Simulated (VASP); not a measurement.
# MgC2 (Immm) in VASP: single point with PBEsol

Aim: the single point of MgC2 with PBEsol.

Program: VASP 6.6.1. These are calculated values, not measurements. Logs are shortened: lines on timing, memory, paths and dates and some standing lists are left out, and cuts for length are marked.

**1. The cell of the first run**

Symmetry: Immm, No. 71, orthorhombic system. Conventional cell: a = 3.502 Å, b = 4.352 Å, c = 4.896 Å, α = 90.00°, β = 90.00°, γ = 90.00°. Within 3.1 Å of Mg (site symmetry mmm) lie 8 C at 2.34 to 2.53 Å. C (site symmetry m2m) has 1 C at 1.25 Å within 1.7 Å.

**2. Single point, PBEsol (Ca replaced by Mg, lengths x 0.936, strained)**

File INCAR:

```
SYSTEM = MgC2
  PREC = Accurate
  ENCUT = 520
  EDIFF = 1E-6
  ISMEAR = 0
  SIGMA = 0.02
  LREAL = .False.
  LASPH = .True.
  NELM = 100
  ALGO = Normal
  ISIF = 2
  LWAVE = .False.
  LCHARG = .True.
  GGA = PS
  LELF = .True.
  LVHAR = .True.
  NBANDS = 12
```

File KPOINTS:

```
Automatic mesh
0
Gamma
  10 10 10
  0 0 0
```

File POSCAR:

```
MgC2
1.0
   -1.7509808426      2.1761502062      2.4481318345
    1.7509808426     -2.1761502062      2.4481318345
    1.7509808426      2.1761502062     -2.4481318345
Mg C
1 2
Direct
    0.0000000000      0.0000000000      0.0000000000
    0.3562008311      0.5000000000      0.8562008311
    0.6437991689      0.5000000000      0.1437991689
```

Potentials or basis: VASP PAW PBE potentials, release 64 (Mg, C).

Command:

```console
$ cat potpaw_PBE.64/Mg/POTCAR potpaw_PBE.64/C/POTCAR > POTCAR
$ mpirun -np 1 vasp_std > vasp.out
```

OUTCAR:

```text
SYSTEM = MgC2
   PREC = Accurate
   ENCUT = 520
   EDIFF = 1E-6
   ISMEAR = 0
   LREAL = .False.
   LASPH = .True.
   NELM = 100
   ISIF = 2
   GGA = PS

 ion  position               nearest neighbor table
   1  0.000  0.000  0.000-   2 2.34   3 2.34   2 2.34   3 2.34   2 2.53   3 2.53   3 2.53   2 2.53

   2  0.356  0.500  0.856-   3 1.25   1 2.34   1 2.34   1 2.53   1 2.53
   3  0.644  0.500  0.144-   2 1.25   1 2.34   1 2.34   1 2.53   1 2.53

  LATTYP: Found a body centered orthorhombic cell.
 ALAT       =     3.5019616852
 B/A-ratio  =     1.2428178272
 C/A-ratio  =     1.3981488403

  Lattice vectors:

 A1 = (  -1.7509808426,   2.1761502062,   2.4481318345)
 A2 = (   1.7509808426,  -2.1761502062,   2.4481318345)
 A3 = (   1.7509808426,   2.1761502062,  -2.4481318345)

Analysis of symmetry for initial positions (statically):
=====================================================================
 Subroutine PRICEL returns:
 Original cell was already a primitive cell.

 Routine SETGRP: Setting up the symmetry group for a
 body centered orthorhombic supercell.

 Subroutine GETGRP returns: Found  8 space group operations
 (whereof  8 operations were pure point group operations)
 out of a pool of  8 trial point group operations.

The static configuration has the point symmetry D_2h.

Analysis of symmetry for dynamics (positions and initial velocities):
=====================================================================
 Subroutine PRICEL returns:
 Original cell was already a primitive cell.

 Routine SETGRP: Setting up the symmetry group for a
 body centered orthorhombic supercell.

 Subroutine GETGRP returns: Found  8 space group operations
 (whereof  8 operations were pure point group operations)
 out of a pool of  8 trial point group operations.

The dynamic configuration has the point symmetry D_2h.

 Subroutine INISYM returns: Found  8 space group operations
 (whereof  8 operations are pure point group operations),
 and found     1 'primitive' translations

----------------------------------------------------------------------------------------

                                     Primitive cell

  volume of cell :      37.3134

  direct lattice vectors                    reciprocal lattice vectors
    -1.750980843  2.176150206  2.448131834     0.000000000  0.229763552  0.204237367
     1.750980843 -2.176150206  2.448131834     0.285554238  0.000000000  0.204237367
     1.750980843  2.176150206 -2.448131834     0.285554238  0.229763552  0.000000000

  length of vectors
     3.714150389  3.714150389  3.714150389     0.307415341  0.351075668  0.366514000

  position of ions in fractional coordinates (direct lattice)
     0.000000000  0.000000000  0.000000000
     0.356200831  0.500000000  0.856200831
     0.643799169  0.500000000  0.143799169

  ion indices of the primitive-cell ions
   primitive index   ion index
                 1           1
                 2           2
                 3           3

----------------------------------------------------------------------------------------

 KPOINTS: Automatic mesh

Automatic generation of k-mesh.
 Grid dimensions read from file:
 generate k-points for:   10   10   10

 Generating k-lattice:

  Cartesian coordinates                     Fractional coordinates (reciprocal lattice)
     0.000000000  0.022976355  0.020423737     0.100000000  0.000000000  0.000000000
     0.028555424  0.000000000  0.020423737     0.000000000  0.100000000  0.000000000
     0.028555424  0.022976355  0.000000000     0.000000000  0.000000000  0.100000000

  Length of vectors
     0.030741534  0.035107567  0.036651400

  Shift w.r.t. Gamma in fractional coordinates (k-lattice)
     0.000000000  0.000000000  0.000000000

 Subroutine IBZKPT returns following result:
 ===========================================

 Found    171 irreducible k-points:

 Following reciprocal coordinates:
            Coordinates               Weight
  0.000000  0.000000  0.000000      1.000000
  0.100000  0.000000 -0.000000      4.000000
  0.200000  0.000000 -0.000000      4.000000
  0.300000  0.000000 -0.000000      4.000000
  0.400000  0.000000 -0.000000      4.000000
  0.500000  0.000000 -0.000000      2.000000
[... 16 lines left out ...]
 -0.400000  0.200000  0.000000      8.000000
 -0.300000  0.200000  0.000000      8.000000
 [... further k-points ...]
   k-points           NKPTS =    171   k-points in BZ     NKDIM =    171   number of bands    NBANDS=     12
   number of dos      NEDOS =    301   number of ions     NIONS =      3
   total plane-waves  NPLWV =  21952
   dimension x,y,z NGX =    28 NGY =   28 NGZ =   28
   dimension x,y,z NGXF=    56 NGYF=   56 NGZF=   56
   ions per type =               1   2
   NGX,Y,Z   is equivalent  to a cutoff of  12.53, 12.53, 12.53 a.u.
   NGXF,Y,Z  is equivalent  to a cutoff of  25.07, 25.07, 25.07 a.u.
 SYSTEM =  MgC2
   PREC   = accura    normal or accurate (medium, high low for compatibility)
   ISTART =      0    job   : 0-new  1-cont  2-samecut
   ICHARG =      2    charge: 1-file 2-atom 10-const
   ISPIN  =      1    spin polarized calculation?
   LNONCOLLINEAR =      F non collinear calculations
   LSORBIT =      F    spin-orbit coupling
   LASPH  =      T    aspherical Exc in radial PAW
   ENCUT  =  520.0 eV  38.22 Ry    6.18 a.u.   6.91  6.91  6.91*2*pi/ulx,y,z
   NELM   =    100;   NELMIN=  2; NELMDL= -5     # of ELM steps
   EDIFF  = 0.1E-05   stopping-criterion for ELM
   LREAL  =      F    real-space projection
   EDIFFG = 0.1E-04   stopping-criterion for IOM
   NSW    =      0    number of steps for IOM
   IBRION =     -1    ionic relax: 0-MD 1-quasi-New 2-CG
   NFREE  =      0    steps in history (QN), initial steepest desc. (CG)
   ISIF   =      2    stress and relaxation
   ISYM   =      2    0-nonsym 1-usesym 2-fastsym
   POTIM  = 0.5000    time-step for ionic-motion
   TEBEG  =    0.0;   TEEND  =   0.0 temperature during run
   PSTRESS=    0.0 pullay stress
   NELECT =      10.0000    total number of electrons
   NUPDOWN=      -1.0000    fix difference up-down
   EMIN   =  10.00;   EMAX   =-10.00  energy-range for DOS
   EFERMI =   0.00;   METHOD = LEGACY
   ISMEAR =     0;   SIGMA  =   0.02  broadening in eV -4-tet -1-fermi 0-gaus
   EFERMI_NEDOS =   21; number of points for ismear=-14 and -15
   IALGO  =     38    algorithm
   IMIX   =      4    mixing-type and parameters
     AMIX     =   0.40;   BMIX     =  1.00
     AMIX_MAG =   1.60;   BMIX_MAG =  1.00
  volume/ion in A,a.u.               =      12.44        83.93
  Fermi-wavevector in a.u.,A,eV,Ry     =   1.055488  1.994582 15.157627  1.114054
  Thomas-Fermi vector in A             =   2.190688
   LORBIT       =      0    0 simple, 1 ext, 2 COOP (PROOUT), +10 PAW based schemes
   GGA     = PS    functional components
   LHFCALC =     F    Hartree Fock is set to
   AEXX    =    0.0000 exact exchange contribution
   IVDW    =     0    specifies the selected vdW correction
   LEPSILON=     F    determine dielectric tensor
   LRPA    =     F    only Hartree local field effects (RPA)
 non-spin polarized calculation
 Gauss-broadening in eV      SIGMA  =   0.02
  energy-cutoff  :      520.00
  volume of cell :       37.31
 maximum number of plane-waves:      1027
   NGX = 13   NGY = 13   NGZ = 13

 number of electron      10.0000001 magnetization

 Free energy of the ion-electron system (eV)
  ---------------------------------------------------
  ext. energy  EPLUGINS =         0.00000000
  ---------------------------------------------------
  free energy    TOTEN  =       -19.40920989 eV

  energy without entropy =      -19.40920989  energy(sigma->0) =      -19.40920989

 E-fermi :   1.6225     XC(G=0):  -9.8879

 val. band max:        1.5303468828   @ k =   0.3000   0.3000   0.2000
 cond. band min:       3.9203298781   @ k =   0.5000   0.5000  -0.0000
 fundamental gap:      2.3899829953
 Fermi energy:         1.6225365034

 k-point     1 :       0.0000    0.0000    0.0000
  band No.  band energies     occupation
      1     -11.7012      2.00000
      2      -2.0037      2.00000
      3      -0.6135      2.00000
      4       0.8327      2.00000
      5       1.2279      2.00000
      6       4.9526      0.00000
      7       6.8173      0.00000
      8       9.9327      0.00000
      9      12.8478      0.00000
     10      13.2267      0.00000
     11      13.7497      0.00000
     12      14.5406      0.00000

 k-point     2 :       0.1000    0.0000   -0.0000
  band No.  band energies     occupation
      1     -11.6487      2.00000
      2      -2.3470      2.00000
      3      -0.3835      2.00000
      4       0.7508      2.00000
      5       1.1669      2.00000
      6       5.1484      0.00000
      7       6.8052      0.00000
      8       9.8899      0.00000
      9      12.9054      0.00000
     10      13.2413      0.00000
     11      13.2901      0.00000
     12      14.9497      0.00000

 k-point     3 :       0.2000    0.0000   -0.0000
  band No.  band energies     occupation
      1     -11.5047      2.00000
      2      -3.0320      2.00000
      3       0.0026      2.00000
      4       0.5968      2.00000
      5       1.0153      2.00000
      6       5.5385      0.00000
      7       6.7559      0.00000
      8      10.0238      0.00000
      9      12.2510      0.00000
     10      13.1814      0.00000
     11      13.6869      0.00000
     12      14.8492      0.00000

 k-point     4 :       0.3000    0.0000   -0.0000
  band No.  band energies     occupation
      1     -11.3112      2.00000
      2      -3.7281      2.00000
      3       0.2474      2.00000
      4       0.5619      2.00000
      5       0.8416      2.00000
      6       5.8239      0.00000
      7       6.6702      0.00000
      8      10.6013      0.00000
      9      11.6944      0.00000
     10      12.7511      0.00000
     11      14.2832      0.00000
     12      14.5431      0.00000

 k-point     5 :       0.4000    0.0000   -0.0000
  band No.  band energies     occupation
      1     -11.1391      2.00000
      2      -4.2416      2.00000
      3       0.2432      2.00000
      4       0.7104      2.00000
      5       0.7201      2.00000
      6       5.9487      0.00000
      7       6.5888      0.00000
      8      11.2408      0.00000
      9      11.4522      0.00000
     10      12.5038      0.00000
     11      13.7178      0.00000
     12      15.7295      0.00000
[... 228 lines left out ...]
      1     -10.9547      2.00000
      2      -4.0054      2.00000
      3      -0.8764      2.00000
      4       0.1799      2.00000
      5       1.1903      2.00000
      6       5.5303      0.00000
      7       6.7489      0.00000
      8      11.2215      0.00000
      9      11.7981      0.00000
     10      13.0521      0.00000
     11      14.6783      0.00000
     12      14.9457      0.00000

 k-point    22 :       0.5000    0.2000   -0.0000
  band No.  band energies     occupation
      1     -10.9995      2.00000
      2      -3.9713      2.00000
      3      -0.6662      2.00000
      4       0.0826      2.00000
      5       1.3446      2.00000
      6       5.4615      0.00000
      7       6.4090      0.00000
      8      11.0628      0.00000
      9      11.8700      0.00000
     10      13.4884      0.00000
     11      14.5409      0.00000
     12      14.8450      0.00000

 k-point    23 :      -0.4000    0.2000    0.0000
  band No.  band energies     occupation
      1     -11.1338      2.00000
      2      -3.6924      2.00000
      3      -0.3546      2.00000
      4       0.0990      2.00000
      5       1.2968      2.00000
      6       5.4452      0.00000
      7       5.9317      0.00000
      8      11.0358      0.00000
      9      12.0627      0.00000
     10      13.5120      0.00000
     11      13.9832      0.00000
     12      15.2078      0.00000

 k-point    24 :      -0.3000    0.2000    0.0000
  band No.  band energies     occupation
      1     -11.2961      2.00000
      2      -3.2667      2.00000
      3      -0.0367      2.00000
      4       0.1754      2.00000
      5       1.0981      2.00000
      6       5.4686      0.00000
      7       5.5447      0.00000
      8      10.8173      0.00000
      9      12.4747      0.00000
     10      13.0342      0.00000
     11      14.0967      0.00000
     12      14.9282      0.00000

 [... further k-points ...]
[... 5 lines left out ...]
  --------------------------------------------------------------------------------------
  -------------------------------------------------------------------------------------
  Total       -1.6927517      1.9192037     -1.2236047      0.0000000      0.0000000      0.0000000
  in kB      -72.6839931     82.4074746    -52.5395880      0.0000000      0.0000000      0.0000000
  external PRESSURE =     -14.2720355 kB  Pullay stress =       0.0000000 kB

 VOLUME and BASIS-vectors are now :
 -----------------------------------------------------------------------------
  energy-cutoff  :      520.00
  volume of cell :       37.31
      direct lattice vectors                 reciprocal lattice vectors
    -1.750980843  2.176150206  2.448131834     0.000000000  0.229763552  0.204237367
     1.750980843 -2.176150206  2.448131834     0.285554238  0.000000000  0.204237367
     1.750980843  2.176150206 -2.448131834     0.285554238  0.229763552  0.000000000

 POSITION                                       TOTAL-FORCE (eV/Angst)
 -----------------------------------------------------------------------------------
      0.00000      0.00000      0.00000        -0.000000      0.000000      0.000000
      1.75098      1.55029      0.00000         0.000000     -0.234730     -0.000000
      0.00000      0.62586      2.44813         0.000000      0.234730     -0.000000
 -----------------------------------------------------------------------------------
    total drift:                                0.000000      0.000000     -0.000000

  FREE ENERGIE OF THE ION-ELECTRON SYSTEM (eV)
  ---------------------------------------------------
  free  energy   TOTEN  =       -19.4092098879 eV

  energy  without entropy=      -19.4092098879  energy(sigma->0) =      -19.40920989
```

Wall time 46 s (1 thread of Intel Xeon Platinum 8488C (Sapphire Rapids), shared host); peak memory 0.21 GiB.

Results:

```
Free energy            : -19.4092 eV
Pressure               : -1.4 GPa
Largest force          : 0.235 eV/Å
Band gap on the k mesh : 2.39 eV (least direct gap 2.78 eV)
```

Forces in eV/Å, atoms in the order of the input:
```
Mg   0.000  0.000  0.000
C    0.000 -0.235  0.000
C    0.000  0.235  0.000
```

Caveat: the cell differs from its parent crystal (Ca replaced by Mg, lengths x 0.936, strained); the PAW data sets were made with another functional, which shifts forces and pressure a little.
